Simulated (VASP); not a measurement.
## FeSi with r2SCAN + rVV10: from relaxation to properties

Aim: relax FeSi with r2SCAN + rVV10, compute its properties on that cell and hold them against experiment. The steps: full relaxation (r2SCAN + rVV10), second relaxation, density, ELF and potential (r2SCAN + rVV10), bands along the symmetry lines (r2SCAN + rVV10), density of states (r2SCAN + rVV10), zone-centre phonons (r2SCAN + rVV10), volume scan with r2SCAN + rVV10, fit for r2SCAN + rVV10, independent-particle dielectric function (r2SCAN + rVV10), electric field gradients (r2SCAN + rVV10), bands along the symmetry lines (HSE06), band structure (TB-mBJ) and ionic relaxation at fixed cell (r2SCAN + rVV10), changed input. The start is a computed cell from the Materials Project.

Main program and level: VASP 6.6.1; r2SCAN with rVV10, spin-polarised from a ferromagnetic start; plane waves and PAW (Fe, Si), in the first sound run; inputs show where later runs differ.

Experimental background.

For FeSi, cubic B20 (earlier structure refinement), “Structural investigations on epsilon-FeGe at high pressure and low temperature” (2007, arxiv:cond-mat/0703031) quotes earlier work: lattice constant a (cubic lattice parameter a) 449.5 ± 0.2 pm [literature value quoted for comparison].

For FeSi, cubic B20 (floating-zone single crystal), “Infrared spectroscopic study of phonons coupled to charge excitations in FeSi” (1996, arxiv:cond-mat/9612045) gives, by FTIR reflectivity, optical conductivity onset: band gap (optical gap, onset of absorption at low temperature) 70 meV [onset of absorption in optical conductivity at low temperature, not a fitted gap …]; Raman mode (E mode, lower) 180 cm⁻¹ [literature Raman value from another sample; temperature not stated]; Raman mode (A mode) 219 cm⁻¹ [literature Raman value from another sample; temperature not stated]; Raman mode (E mode, upper) 315 cm⁻¹ [literature Raman value from another sample; temperature not stated].

## Step 1: Starting point

Before any relaxation, the start is as follows. Symmetry: P2_13, No. 198, cubic system. Conventional cell: a = 4.402 Å, b = 4.402 Å, c = 4.402 Å, α = 90.00°, β = 90.00°, γ = 90.00°. Nearest to Fe lie 7 Si at 2.25 to 2.47 Å. Nearest to Si lie 7 Fe at 2.25 to 2.47 Å. Farther neighbours are not listed.

## Step 2: Full relaxation (r2SCAN + rVV10)

The start need not lie at this functional's minimum. ISIF = 3 frees volume, shape and positions, and EDIFFG sets the threshold on forces and stress at which the search stops. r2SCAN adds the kinetic-energy density, costs more than a GGA and is run with LASPH. LUSE_VDW switches on a nonlocal correlation term for dispersion.

File INCAR:

```
SYSTEM = FeSi
PREC = Accurate
ENCUT = 400
EDIFF = 1E-06
NELM = 100
ISMEAR = 0
SIGMA = 0.05
LREAL = .FALSE.
ALGO = Normal
METAGGA = R2SCAN
LUSE_VDW = .TRUE.
IVDW_NL = 2
BPARAM = 11.95
CPARAM = 0.0093
LASPH = .TRUE.
NBANDS = 43
ISPIN = 2
MAGMOM = 3 3 3 3 0 0 0 0
LMAXMIX = 4
LORBIT = 11
LWAVE = .FALSE.
LCHARG = .FALSE.
KPAR = 4
IBRION = 2
NSW = 60
ISIF = 3
EDIFFG = -0.01
```

File POSCAR:

```
FeSi
1.0
    4.4022097900      0.0000000000      0.0000000000
    0.0000000000      4.4022097900      0.0000000000
    0.0000000000      0.0000000000      4.4022097900
Fe Si
4 4
Direct
    0.8630876900      0.6369123100      0.3630876900
    0.6369123100      0.3630876900      0.8630876900
    0.3630876900      0.8630876900      0.6369123100
    0.1369123100      0.1369123100      0.1369123100
    0.1586982700      0.3413017300      0.6586982700
    0.3413017300      0.6586982700      0.1586982700
    0.6586982700      0.1586982700      0.3413017300
    0.8413017300      0.8413017300      0.8413017300
```

File KPOINTS:

```
Automatic mesh
0
Gamma
5 5 5
0 0 0
```

Potentials, in the order of the species: Fe and Si (PBE family, release 64).

Command:

```sh
mpirun -np 4 vasp_std
```

The log of the run:

```text
[banner, memory and clock lines left out]
running    4 mpi-ranks, on    1 nodes
 distrk:  each k-point on    1 cores,    4 groups
 distr:  one band on    1 cores,    1 groups

 POSCAR found type information on POSCAR FeSi
 POSCAR found :  2 types and       8 ions
|                                                                             |
|               ----> ADVICE to this user running VASP <----                  |
|                                                                             |
|     You have switched on vdW-DFT.                                           |
|     This routine was written and supplied by Jiri Klimes. We recommend      |
|     that you carefully read and cite the following publications:            |
|       J. Klimes, D.R. Bowler, A. Michelides                                 |
|          J. Phys.: Cond Matt. 22 022201 (2010)                              |
|       J. Klimes, D.R. Bowler, A. Michelides                                 |
|          Phys. Rev. B. 83, 195131 (2011)                                    |
|     and references therein.                                                 |
|                                                                             |

|                                                                             |
|               ----> ADVICE to this user running VASP <----                  |
|                                                                             |
|     You enforced a specific xc type in the INCAR file but a different       |
|     [... a line on the potential file left out ...]
|     I HOPE YOU KNOW WHAT YOU ARE DOING!                                     |
|                                                                             |

 LDA part: xc-table for (None), standard interpolation
 POSCAR, INCAR and KPOINTS ok, starting setup
 FFT: planning ... GRIDC
 FFT: planning ... GRID_SOFT
 FFT: planning ... GRID
 WAVECAR not read
 entering main loop
       N       E                     dE             d eps       ncg     rms          rms(c)
Total rVV10 correction in eV:      0.8697828    61.3278004
Total rVV10 correction in eV:      0.8697828    61.3278004
Total rVV10 correction in eV:      0.8697828    61.3278004
Total rVV10 correction in eV:      0.8697828    61.3278004
DAV:   1     0.283867037804E+03    0.28387E+03   -0.16664E+04  1892   0.108E+03
DAV:   2    -0.766616966794E+02   -0.36053E+03   -0.33449E+03  1895   0.287E+02
DAV:   3    -0.102736341602E+03   -0.26075E+02   -0.24603E+02  2110   0.930E+01
DAV:   4    -0.103562762143E+03   -0.82642E+00   -0.81946E+00  2424   0.162E+01
DAV:   5    -0.103587244747E+03   -0.24483E-01   -0.24456E-01  2306   0.247E+00    0.369E+01
Total rVV10 correction in eV:      0.7699978    61.3277993
Total rVV10 correction in eV:      0.7699978    61.3277993
Total rVV10 correction in eV:      0.7699978    61.3277993
Total rVV10 correction in eV:      0.7699978    61.3277993
DAV:   6    -0.102863561690E+03    0.72368E+00   -0.68174E+01  2374   0.116E+02    0.274E+01
Total rVV10 correction in eV:      0.8141848    61.3277986
Total rVV10 correction in eV:      0.8141848    61.3277986
Total rVV10 correction in eV:      0.8141848    61.3277986
Total rVV10 correction in eV:      0.8141848    61.3277986
DAV:   7    -0.938711862232E+02    0.89924E+01   -0.26731E+01  2277   0.763E+01    0.107E+01
Total rVV10 correction in eV:      0.8037184    61.3277990
Total rVV10 correction in eV:      0.8037184    61.3277990
Total rVV10 correction in eV:      0.8037184    61.3277990
Total rVV10 correction in eV:      0.8037184    61.3277990
DAV:   8    -0.940458881079E+02   -0.17470E+00   -0.19972E+00  2101   0.622E+00    0.537E+00
Total rVV10 correction in eV:      0.7946570    61.3277990
Total rVV10 correction in eV:      0.7946570    61.3277990
Total rVV10 correction in eV:      0.7946570    61.3277990
Total rVV10 correction in eV:      0.7946570    61.3277990
DAV:   9    -0.939368386144E+02    0.10905E+00   -0.19560E-01  2573   0.546E+00    0.188E+00
Total rVV10 correction in eV:      0.7909116    61.3277990
Total rVV10 correction in eV:      0.7909116    61.3277990
Total rVV10 correction in eV:      0.7909116    61.3277990
Total rVV10 correction in eV:      0.7909116    61.3277990
DAV:  10    -0.939344449580E+02    0.23937E-02   -0.35315E-02  2754   0.177E+00    0.543E-01
Total rVV10 correction in eV:      0.7903881    61.3277990
Total rVV10 correction in eV:      0.7903881    61.3277990
Total rVV10 correction in eV:      0.7903881    61.3277990
Total rVV10 correction in eV:      0.7903881    61.3277990
DAV:  11    -0.939345853476E+02   -0.14039E-03   -0.42841E-03  2241   0.511E-01    0.267E-01
Total rVV10 correction in eV:      0.7900692    61.3277990
Total rVV10 correction in eV:      0.7900692    61.3277990
Total rVV10 correction in eV:      0.7900692    61.3277990
Total rVV10 correction in eV:      0.7900692    61.3277990
DAV:  12    -0.939348246701E+02   -0.23932E-03   -0.83003E-04  2309   0.166E-01    0.144E-01
Total rVV10 correction in eV:      0.7900604    61.3277990
Total rVV10 correction in eV:      0.7900604    61.3277990
Total rVV10 correction in eV:      0.7900604    61.3277990
Total rVV10 correction in eV:      0.7900604    61.3277990
DAV:  13    -0.939348966850E+02   -0.72015E-04   -0.12472E-04  2223   0.749E-02    0.590E-02
Total rVV10 correction in eV:      0.7900828    61.3277990
Total rVV10 correction in eV:      0.7900828    61.3277990
Total rVV10 correction in eV:      0.7900828    61.3277990
Total rVV10 correction in eV:      0.7900828    61.3277990
DAV:  14    -0.939349101224E+02   -0.13437E-04   -0.27747E-05  2333   0.398E-02    0.164E-02
Total rVV10 correction in eV:      0.7900777    61.3277990
Total rVV10 correction in eV:      0.7900777    61.3277990
Total rVV10 correction in eV:      0.7900777    61.3277990
Total rVV10 correction in eV:      0.7900777    61.3277990
DAV:  15    -0.939349102746E+02   -0.15218E-06   -0.33392E-06  1647   0.155E-02
Total rVV10 correction in eV:      0.7900640    61.3277990
Total rVV10 correction in eV:      0.7900640    61.3277990
Total rVV10 correction in eV:      0.7900640    61.3277990
Total rVV10 correction in eV:      0.7900640    61.3277990
Total rVV10 correction in eV:      0.7900732    61.3277990
Total rVV10 correction in eV:      0.7900732    61.3277990
Total rVV10 correction in eV:      0.7900732    61.3277990
Total rVV10 correction in eV:      0.7900732    61.3277990
   1 F= -.93934910E+02 E0= -.93932671E+02  d E =-.939349E+02  mag=     4.1418
 curvature:   0.00 expect dE= 0.000E+00 dE for cont linesearch  0.000E+00
 trial: gam= 0.00000 g(F)=  0.647E-01 g(S)=  0.121E+00 ort = 0.000E+00 (trialstep = 0.100E+01)
 search vector abs. value=  0.186E+00
 bond charge predicted
       N       E                     dE             d eps       ncg     rms          rms(c)
Total rVV10 correction in eV:      0.7988075    61.3277990
Total rVV10 correction in eV:      0.7988075    61.3277990
Total rVV10 correction in eV:      0.7988075    61.3277990
Total rVV10 correction in eV:      0.7988075    61.3277990
DAV:   1    -0.947747032618E+02   -0.83979E+00   -0.15557E+01  2154   0.413E+01    0.898E+00
Total rVV10 correction in eV:      0.8286576    61.3278029
Total rVV10 correction in eV:      0.8286576    61.3278029
Total rVV10 correction in eV:      0.8286576    61.3278029
Total rVV10 correction in eV:      0.8286576    61.3278029
DAV:   2    -0.950223404408E+02   -0.24764E+00   -0.68553E+00  2193   0.398E+01    0.923E+00
Total rVV10 correction in eV:      0.8138332    61.3278026
Total rVV10 correction in eV:      0.8138332    61.3278026
Total rVV10 correction in eV:      0.8138332    61.3278026
Total rVV10 correction in eV:      0.8138332    61.3278026
DAV:   3    -0.939354355731E+02    0.10869E+01   -0.15543E+00  2239   0.205E+01    0.164E+00
Total rVV10 correction in eV:      0.8138449    61.3278027
Total rVV10 correction in eV:      0.8138449    61.3278027
Total rVV10 correction in eV:      0.8138449    61.3278027
Total rVV10 correction in eV:      0.8138449    61.3278027
DAV:   4    -0.939463280974E+02   -0.10893E-01   -0.10672E-01  2423   0.181E+00    0.115E+00
Total rVV10 correction in eV:      0.8156099    61.3278027
Total rVV10 correction in eV:      0.8156099    61.3278027
Total rVV10 correction in eV:      0.8156099    61.3278027
Total rVV10 correction in eV:      0.8156099    61.3278027
DAV:   5    -0.939347927041E+02    0.11535E-01   -0.15187E-02  2682   0.143E+00    0.242E-01
Total rVV10 correction in eV:      0.8155965    61.3278027
Total rVV10 correction in eV:      0.8155965    61.3278027
Total rVV10 correction in eV:      0.8155965    61.3278027
Total rVV10 correction in eV:      0.8155965    61.3278027
DAV:   6    -0.939348637445E+02   -0.71040E-04   -0.10826E-03  2677   0.222E-01    0.129E-01
Total rVV10 correction in eV:      0.8154483    61.3278027
Total rVV10 correction in eV:      0.8154483    61.3278027
Total rVV10 correction in eV:      0.8154483    61.3278027
Total rVV10 correction in eV:      0.8154483    61.3278027
DAV:   7    -0.939348820182E+02   -0.18274E-04   -0.16798E-04  2087   0.117E-01    0.705E-02
Total rVV10 correction in eV:      0.8153908    61.3278027
Total rVV10 correction in eV:      0.8153908    61.3278027
Total rVV10 correction in eV:      0.8153908    61.3278027
Total rVV10 correction in eV:      0.8153908    61.3278027
DAV:   8    -0.939348947034E+02   -0.12685E-04   -0.28784E-05  2538   0.389E-02    0.155E-02
Total rVV10 correction in eV:      0.8153991    61.3278027
Total rVV10 correction in eV:      0.8153991    61.3278027
Total rVV10 correction in eV:      0.8153991    61.3278027
Total rVV10 correction in eV:      0.8153991    61.3278027
DAV:   9    -0.939348966580E+02   -0.19546E-05   -0.62038E-06  2399   0.206E-02    0.705E-03
Total rVV10 correction in eV:      0.8153951    61.3278027
Total rVV10 correction in eV:      0.8153951    61.3278027
Total rVV10 correction in eV:      0.8153951    61.3278027
Total rVV10 correction in eV:      0.8153951    61.3278027
DAV:  10    -0.939348977398E+02   -0.10818E-05   -0.70588E-07  1132   0.754E-03    0.331E-03
Total rVV10 correction in eV:      0.8153946    61.3278027
Total rVV10 correction in eV:      0.8153946    61.3278027
Total rVV10 correction in eV:      0.8153946    61.3278027
Total rVV10 correction in eV:      0.8153946    61.3278027
DAV:  11    -0.939348986898E+02   -0.95002E-06   -0.40112E-07  1090   0.371E-03
Total rVV10 correction in eV:      0.8153906    61.3278027
Total rVV10 correction in eV:      0.8153906    61.3278027
Total rVV10 correction in eV:      0.8153906    61.3278027
Total rVV10 correction in eV:      0.8153906    61.3278027
Total rVV10 correction in eV:      0.8153940    61.3278027
Total rVV10 correction in eV:      0.8153940    61.3278027
Total rVV10 correction in eV:      0.8153940    61.3278027
Total rVV10 correction in eV:      0.8153940    61.3278027
   2 F= -.93934899E+02 E0= -.93933090E+02  d E =0.115848E-04  mag=     4.2698
[...]
3 F= -.93979567E+02 E0= -.93977133E+02  d E =-.446564E-01  mag=     4.1776
[...]
4 F= -.93992112E+02 E0= -.93989753E+02  d E =-.125451E-01  mag=     4.1736
[...]
5 F= -.93992845E+02 E0= -.93990510E+02  d E =-.132786E-01  mag=     4.1724
[...]
6 F= -.93993755E+02 E0= -.93991430E+02  d E =-.909903E-03  mag=     4.1727
 trial-energy change:   -0.000910  1 .order   -0.000922   -0.001472   -0.000371
 step:   1.3087(harm=  1.2773)  dis= 0.00341  next Energy=   -93.993823 (dE=-0.978E-03)
 bond charge predicted
       N       E                     dE             d eps       ncg     rms          rms(c)
Total rVV10 correction in eV:      0.7980241    61.3278070
Total rVV10 correction in eV:      0.7980241    61.3278070
Total rVV10 correction in eV:      0.7980241    61.3278070
Total rVV10 correction in eV:      0.7980241    61.3278070
DAV:   1    -0.939936776352E+02    0.77135E-04   -0.39121E-02  1952   0.768E-01    0.712E-02
Total rVV10 correction in eV:      0.7979993    61.3278077
Total rVV10 correction in eV:      0.7979993    61.3278077
Total rVV10 correction in eV:      0.7979993    61.3278077
Total rVV10 correction in eV:      0.7979993    61.3278077
DAV:   2    -0.939938250665E+02   -0.14743E-03   -0.42696E-04  2356   0.131E-01    0.364E-02
Total rVV10 correction in eV:      0.7980013    61.3278077
Total rVV10 correction in eV:      0.7980013    61.3278077
Total rVV10 correction in eV:      0.7980013    61.3278077
Total rVV10 correction in eV:      0.7980013    61.3278077
DAV:   3    -0.939938304488E+02   -0.53823E-05   -0.18448E-05  2195   0.290E-02    0.148E-02
Total rVV10 correction in eV:      0.7979805    61.3278077
Total rVV10 correction in eV:      0.7979805    61.3278077
Total rVV10 correction in eV:      0.7979805    61.3278077
Total rVV10 correction in eV:      0.7979805    61.3278077
DAV:   4    -0.939938284673E+02    0.19815E-05   -0.70821E-06  2668   0.229E-02    0.827E-03
Total rVV10 correction in eV:      0.7979892    61.3278077
Total rVV10 correction in eV:      0.7979892    61.3278077
Total rVV10 correction in eV:      0.7979892    61.3278077
Total rVV10 correction in eV:      0.7979892    61.3278077
DAV:   5    -0.939938279888E+02    0.47851E-06   -0.11758E-06  1116   0.156E-02
Total rVV10 correction in eV:      0.7979774    61.3278077
Total rVV10 correction in eV:      0.7979774    61.3278077
Total rVV10 correction in eV:      0.7979774    61.3278077
Total rVV10 correction in eV:      0.7979774    61.3278077
Total rVV10 correction in eV:      0.7979865    61.3278077
Total rVV10 correction in eV:      0.7979865    61.3278077
Total rVV10 correction in eV:      0.7979865    61.3278077
Total rVV10 correction in eV:      0.7979865    61.3278077
   7 F= -.93993828E+02 E0= -.93991506E+02  d E =-.982709E-03  mag=     4.1728
 curvature:  -0.70 expect dE=-0.683E-04 dE for cont linesearch -0.148E-06
 trial: gam= 0.03971 g(F)=  0.180E-04 g(S)=  0.791E-04 ort = 0.190E-04 (trialstep = 0.103E+01)
 search vector abs. value=  0.101E-03
 reached required accuracy - stopping structural energy minimisation
```

Elapsed: 7.5 min, on 4 MPI ranks of AMD EPYC 9R14 (Zen 4), shared host; peak memory 1.3 GiB.

The logs omit lines about the potential files and the build; timing stands in the text.

(Part 1 of 17 ends here.)

[Lines on the potential files, build, host, timing and source positions are cut from VASP's logs without a mark.]

[Logs are printed without paths, hosts, clocks, repeated set-up lines and the standing remarks that a program may print on its own settings, such as how far it seeks lower states.]

[Hosts, paths, dates, database ids (printed as entryN), source tags and the programs' standing remarks are cut or masked in the printed files.]

[A measured line is paired with the nearest computed mode of its activity, which favours agreement.]

[In band tables of VASP the shares of atoms and orbitals are scaled to a sum of 1 inside the atoms' spheres.]
